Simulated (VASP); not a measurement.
# K2PdC2 (P-3m1) in VASP: single point with PBEsol

Aim: the single point of K2PdC2 with PBEsol.

Everything below comes from runs of VASP 6.6.1. Logs are shortened: lines on timing, memory, paths and dates and some standing lists are left out, and cuts for length are marked.

## (1) The cell of the first run

Symmetry: P-3m1, No. 164, trigonal system. Conventional cell: a = 5.118 Å, b = 5.118 Å, c = 5.258 Å, α = 90.00°, β = 90.00°, γ = 120.00°. Within 4.0 Å of K (site symmetry 3m) lie 6 C at 3.00 to 3.45 Å and 3 Pd at 3.30 Å and 3 K at 3.75 Å. Pd (site symmetry -3m) has 2 C at 2.00 Å within 2.6 Å. C (site symmetry 3m) has 1 C at 1.26 Å within 1.7 Å.

## (2) Single point, PBEsol

File INCAR:

```
SYSTEM = K2PdC2
ALGO     = Normal         ! electronic algorithm
EDIFF    = 1E-6           ! SCF threshold, eV
ENCUT    = 600            ! plane-wave cutoff, eV
GGA      = PS             ! functional
GGA_COMPAT= .FALSE.      
ISIF     = 2              ! what is computed and relaxed
ISMEAR   = 0              ! smearing method
LASPH    = .TRUE.         ! aspherical terms in the spheres
LCHARG   = .FALSE.        ! write CHGCAR
LREAL    = .FALSE.        ! projectors in reciprocal space
LWAVE    = .FALSE.        ! write WAVECAR
NBANDS   = 26             ! bands
NELM     = 120            ! most SCF steps
PREC     = Accurate       ! precision mode
SIGMA    = 0.05           ! smearing width, eV
```

File KPOINTS:

```
k-points
0
G
  9 9 6
  0 0 0
```

File POSCAR:

```
K2PdC2
1.0
    5.1181840614      0.0000000000      0.0000000000
   -2.5590920307      4.4324774185      0.0000000000
    0.0000000000      0.0000000000      5.2581371800
K Pd C
2 1 2
Direct
    0.6666666667      0.3333333333      0.7201982100
    0.3333333333      0.6666666667      0.2798017900
    0.0000000000      0.0000000000      0.0000000000
    0.0000000000      0.0000000000      0.6201967800
    0.0000000000      0.0000000000      0.3798032200
```

Potentials or basis: VASP PAW PBE potentials, release 64 (K_sv, Pd, C).

The run is started by

```
$ cat potpaw_PBE.64/K_sv/POTCAR potpaw_PBE.64/Pd/POTCAR potpaw_PBE.64/C/POTCAR > POTCAR
$ mpirun -np 1 vasp_std > vasp.out
```

OUTCAR:

```text
SYSTEM = K2PdC2
   EDIFF = 1E-6
   ENCUT = 600
   GGA = PS
   ISIF = 2
   ISMEAR = 0
   LASPH = .TRUE.
   LREAL = .FALSE.
   NELM = 120
   PREC = Accurate

 ion  position               nearest neighbor table
   1  0.667  0.333  0.720-   3 3.30   3 3.30   3 3.30   2 3.75   2 3.75   2 3.75
   2  0.333  0.667  0.280-   3 3.30   3 3.30   3 3.30   1 3.75   1 3.75   1 3.75
   3  0.000  0.000  0.000-   4 2.00   5 2.00   1 3.30   2 3.30   1 3.30   2 3.30   1 3.30   2 3.30

   4  0.000  0.000  0.620-   5 1.26   3 2.00
   5  0.000  0.000  0.380-   4 1.26   3 2.00

  LATTYP: Found a hexagonal cell.
 ALAT       =     5.1181840614
 C/A-ratio  =     1.0273442918

  Lattice vectors:

 A1 = (   5.1181840614,   0.0000000000,   0.0000000000)
 A2 = (  -2.5590920307,   4.4324774185,   0.0000000000)
 A3 = (   0.0000000000,   0.0000000000,   5.2581371800)

Analysis of symmetry for initial positions (statically):
=====================================================================
 Subroutine PRICEL returns:
 Original cell was already a primitive cell.

 Routine SETGRP: Setting up the symmetry group for a
 hexagonal supercell.

 Subroutine GETGRP returns: Found 12 space group operations
 (whereof 12 operations were pure point group operations)
 out of a pool of 24 trial point group operations.

The static configuration has the point symmetry D_3d.

Analysis of symmetry for dynamics (positions and initial velocities):
=====================================================================
 Subroutine PRICEL returns:
 Original cell was already a primitive cell.

 Routine SETGRP: Setting up the symmetry group for a
 hexagonal supercell.

 Subroutine GETGRP returns: Found 12 space group operations
 (whereof 12 operations were pure point group operations)
 out of a pool of 24 trial point group operations.

The dynamic configuration has the point symmetry D_3d.

 Subroutine INISYM returns: Found 12 space group operations
 (whereof 12 operations are pure point group operations),
 and found     1 'primitive' translations

----------------------------------------------------------------------------------------

                                     Primitive cell

  volume of cell :     119.2873

  direct lattice vectors                    reciprocal lattice vectors
     5.118184061  0.000000000  0.000000000     0.195381797  0.112803733  0.000000000
    -2.559092031  4.432477419  0.000000000     0.000000000  0.225607466  0.000000000
     0.000000000  0.000000000  5.258137180     0.000000000  0.000000000  0.190181421

  length of vectors
     5.118184061  5.118184061  5.258137180     0.225607466  0.225607466  0.190181421

  position of ions in fractional coordinates (direct lattice)
     0.666666667  0.333333333  0.720198210
     0.333333333  0.666666667  0.279801790
     0.000000000  0.000000000  0.000000000
     0.000000000  0.000000000  0.620196780
     0.000000000  0.000000000  0.379803220

  ion indices of the primitive-cell ions
   primitive index   ion index
                 1           1
                 2           2
                 3           3
                 4           4
                 5           5

----------------------------------------------------------------------------------------

 KPOINTS: k-points

Automatic generation of k-mesh.
 Grid dimensions read from file:
 generate k-points for:    9    9    6

 Generating k-lattice:

  Cartesian coordinates                     Fractional coordinates (reciprocal lattice)
     0.021709089  0.012533748  0.000000000     0.111111111 -0.000000000  0.000000000
     0.000000000  0.025067496  0.000000000     0.000000000  0.111111111  0.000000000
     0.000000000  0.000000000  0.031696903     0.000000000  0.000000000  0.166666667

  Length of vectors
     0.025067496  0.025067496  0.031696903

  Shift w.r.t. Gamma in fractional coordinates (k-lattice)
     0.000000000  0.000000000  0.000000000

 Subroutine IBZKPT returns following result:
 ===========================================

 Found     62 irreducible k-points:

 Following reciprocal coordinates:
            Coordinates               Weight
  0.000000  0.000000  0.000000      1.000000
  0.111111  0.000000  0.000000      6.000000
  0.222222  0.000000  0.000000      6.000000
  0.333333  0.000000  0.000000      6.000000
  0.444444  0.000000  0.000000      6.000000
  0.111111  0.111111  0.000000      6.000000
[... 16 lines left out ...]
  0.222222  0.111111  0.166667     12.000000
 -0.111111  0.333333  0.166667     12.000000
 [... further k-points ...]
   k-points           NKPTS =     62   k-points in BZ     NKDIM =     62   number of bands    NBANDS=     26
   number of dos      NEDOS =    301   number of ions     NIONS =      5
   total plane-waves  NPLWV =  74088
   dimension x,y,z NGX =    42 NGY =   42 NGZ =   42
   dimension x,y,z NGXF=    84 NGYF=   84 NGZF=   84
   ions per type =               2   1   2
   NGX,Y,Z   is equivalent  to a cutoff of  13.64, 13.64, 13.28 a.u.
   NGXF,Y,Z  is equivalent  to a cutoff of  27.28, 27.28, 26.56 a.u.
 SYSTEM =  K2PdC2
   PREC   = accura    normal or accurate (medium, high low for compatibility)
   ISTART =      0    job   : 0-new  1-cont  2-samecut
   ICHARG =      2    charge: 1-file 2-atom 10-const
   ISPIN  =      1    spin polarized calculation?
   LNONCOLLINEAR =      F non collinear calculations
   LSORBIT =      F    spin-orbit coupling
   LASPH  =      T    aspherical Exc in radial PAW
   ENCUT  =  600.0 eV  44.10 Ry    6.64 a.u.  10.22 10.22 10.50*2*pi/ulx,y,z
   NELM   =    120;   NELMIN=  2; NELMDL= -5     # of ELM steps
   EDIFF  = 0.1E-05   stopping-criterion for ELM
   LREAL  =      F    real-space projection
   EDIFFG = 0.1E-04   stopping-criterion for IOM
   NSW    =      0    number of steps for IOM
   IBRION =     -1    ionic relax: 0-MD 1-quasi-New 2-CG
   NFREE  =      0    steps in history (QN), initial steepest desc. (CG)
   ISIF   =      2    stress and relaxation
   ISYM   =      2    0-nonsym 1-usesym 2-fastsym
   POTIM  = 0.5000    time-step for ionic-motion
   TEBEG  =    0.0;   TEEND  =   0.0 temperature during run
   PSTRESS=    0.0 pullay stress
   NELECT =      36.0000    total number of electrons
   NUPDOWN=      -1.0000    fix difference up-down
   EMIN   =  10.00;   EMAX   =-10.00  energy-range for DOS
   EFERMI =   0.00;   METHOD = LEGACY
   ISMEAR =     0;   SIGMA  =   0.05  broadening in eV -4-tet -1-fermi 0-gaus
   EFERMI_NEDOS =   21; number of points for ismear=-14 and -15
   IALGO  =     38    algorithm
   IMIX   =      4    mixing-type and parameters
     AMIX     =   0.40;   BMIX     =  1.00
     AMIX_MAG =   1.60;   BMIX_MAG =  1.00
  volume/ion in A,a.u.               =      23.86       161.00
  Fermi-wavevector in a.u.,A,eV,Ry     =   1.098106  2.075119 16.406402  1.205837
  Thomas-Fermi vector in A             =   2.234478
   LORBIT       =      0    0 simple, 1 ext, 2 COOP (PROOUT), +10 PAW based schemes
   GGA     = PS    functional components
   LHFCALC =     F    Hartree Fock is set to
   AEXX    =    0.0000 exact exchange contribution
   IVDW    =     0    specifies the selected vdW correction
   LEPSILON=     F    determine dielectric tensor
   LRPA    =     F    only Hartree local field effects (RPA)
 non-spin polarized calculation
 Gauss-broadening in eV      SIGMA  =   0.05
  energy-cutoff  :      600.00
  volume of cell :      119.29
 maximum number of plane-waves:      4002
 NGX is ok and might be reduce to    42
   NGX = 21   NGY = 21   NGZ = 21

 number of electron      36.0000002 magnetization

 Free energy of the ion-electron system (eV)
  ---------------------------------------------------
  ext. energy  EPLUGINS =         0.00000000
  ---------------------------------------------------
  free energy    TOTEN  =       -27.22643354 eV

  energy without entropy =      -27.22643354  energy(sigma->0) =      -27.22643354

 E-fermi :   1.3281     XC(G=0):  -8.3425

 val. band max:        1.0075950066   @ k =   0.0000   0.0000   0.5000
 cond. band min:       2.4215512045   @ k =   0.4444   0.0000   0.5000
 fundamental gap:      1.4139561979
 Fermi energy:         1.3280594316

 k-point     1 :       0.0000    0.0000    0.0000
  band No.  band energies     occupation
      1     -28.7701      2.00000
      2     -28.7234      2.00000
      3     -12.5897      2.00000
      4     -12.3725      2.00000
      5     -12.3725      2.00000
      6     -12.2784      2.00000
[... 18 lines left out ...]
     25       7.2270      0.00000
     26       7.4903      0.00000

 k-point     2 :       0.1111    0.0000    0.0000
  band No.  band energies     occupation
      1     -28.7687      2.00000
      2     -28.7245      2.00000
      3     -12.5949      2.00000
      4     -12.3826      2.00000
      5     -12.3780      2.00000
      6     -12.2959      2.00000
[... 18 lines left out ...]
     25       7.1796      0.00000
     26       7.7001      0.00000

 k-point     3 :       0.2222    0.0000    0.0000
  band No.  band energies     occupation
      1     -28.7648      2.00000
      2     -28.7278      2.00000
      3     -12.6268      2.00000
      4     -12.4280      2.00000
      5     -12.3908      2.00000
      6     -12.3226      2.00000
[... 18 lines left out ...]
     25       7.3035      0.00000
     26       7.4510      0.00000

 k-point     4 :       0.3333    0.0000    0.0000
  band No.  band energies     occupation
      1     -28.7592      2.00000
      2     -28.7325      2.00000
      3     -12.6915      2.00000
      4     -12.4449      2.00000
      5     -12.4040      2.00000
      6     -12.3275      2.00000
[... 18 lines left out ...]
     25       7.2507      0.00000
     26       7.8842      0.00000
[... 496 lines left out ...]
      1     -28.7642      2.00000
      2     -28.7284      2.00000
      3     -12.6105      2.00000
      4     -12.4177      2.00000
      5     -12.3794      2.00000
      6     -12.3271      2.00000
[... 18 lines left out ...]
     25       7.3583      0.00000
     26       7.7060      0.00000

 k-point    23 :       0.2222    0.1111    0.1667
  band No.  band energies     occupation
      1     -28.7598      2.00000
      2     -28.7321      2.00000
      3     -12.6705      2.00000
      4     -12.4346      2.00000
      5     -12.3919      2.00000
      6     -12.3375      2.00000
[... 18 lines left out ...]
     25       7.4653      0.00000
     26       7.8177      0.00000

 k-point    24 :      -0.1111    0.3333    0.1667
  band No.  band energies     occupation
      1     -28.7598      2.00000
      2     -28.7321      2.00000
      3     -12.6567      2.00000
      4     -12.4665      2.00000
      5     -12.3928      2.00000
      6     -12.3082      2.00000
[... 18 lines left out ...]
     25       7.4378      0.00000
     26       7.7836      0.00000

 [... further k-points ...]

------------------------ aborting loop because EDIFF is reached ----------------------------------------

  FORCE on cell =-STRESS in cart. coord.  units (eV):
  Direction    XX          YY          ZZ          XY          YZ          ZX
  --------------------------------------------------------------------------------------
  -------------------------------------------------------------------------------------
  Total       -0.3117842     -0.3117842     -0.6099474      0.0000000      0.0000000      0.0000000
  in kB       -4.1876499     -4.1876499     -8.1923520      0.0000000      0.0000000      0.0000000
  external PRESSURE =      -5.5225506 kB  Pullay stress =       0.0000000 kB

 VOLUME and BASIS-vectors are now :
 -----------------------------------------------------------------------------
  energy-cutoff  :      600.00
  volume of cell :      119.29
      direct lattice vectors                 reciprocal lattice vectors
     5.118184061  0.000000000  0.000000000     0.195381797  0.112803733  0.000000000
    -2.559092031  4.432477419  0.000000000     0.000000000  0.225607466  0.000000000
     0.000000000  0.000000000  5.258137180     0.000000000  0.000000000  0.190181421

 POSITION                                       TOTAL-FORCE (eV/Angst)
 -----------------------------------------------------------------------------------
      2.55909      1.47749      3.78690         0.000000     -0.000000      0.009231
     -0.00000      2.95498      1.47124        -0.000000      0.000000     -0.009231
      0.00000      0.00000      0.00000         0.000000      0.000000      0.000000
      0.00000      0.00000      3.26108         0.000000      0.000000      0.725245
      0.00000      0.00000      1.99706         0.000000     -0.000000     -0.725245
 -----------------------------------------------------------------------------------
    total drift:                                0.000000      0.000000      0.000000

  FREE ENERGIE OF THE ION-ELECTRON SYSTEM (eV)
  ---------------------------------------------------
  free  energy   TOTEN  =       -27.2264335411 eV

  energy  without entropy=      -27.2264335411  energy(sigma->0) =      -27.22643354
```

Run time: 4.1 min. Hardware: 1 thread of Oxide Virtual Turin-like, shared host; peak memory 0.38 GiB.

Results:

```yaml
Free_energy: -27.2264 eV
Pressure: -0.6 GPa
Largest_force: 0.725 eV/Å
Band_gap_on_the_k_mesh: 1.41 eV (least direct gap 1.44 eV)
```

Forces in eV/Å, atoms in the order of the input:
```
K    0.000  0.000  0.009
K    0.000  0.000 -0.009
Pd   0.000  0.000  0.000
C    0.000  0.000  0.725
C    0.000  0.000 -0.725
```

Caveat: the PAW data sets were made with another functional, which shifts forces and pressure a little. A k mesh can miss the band edges.
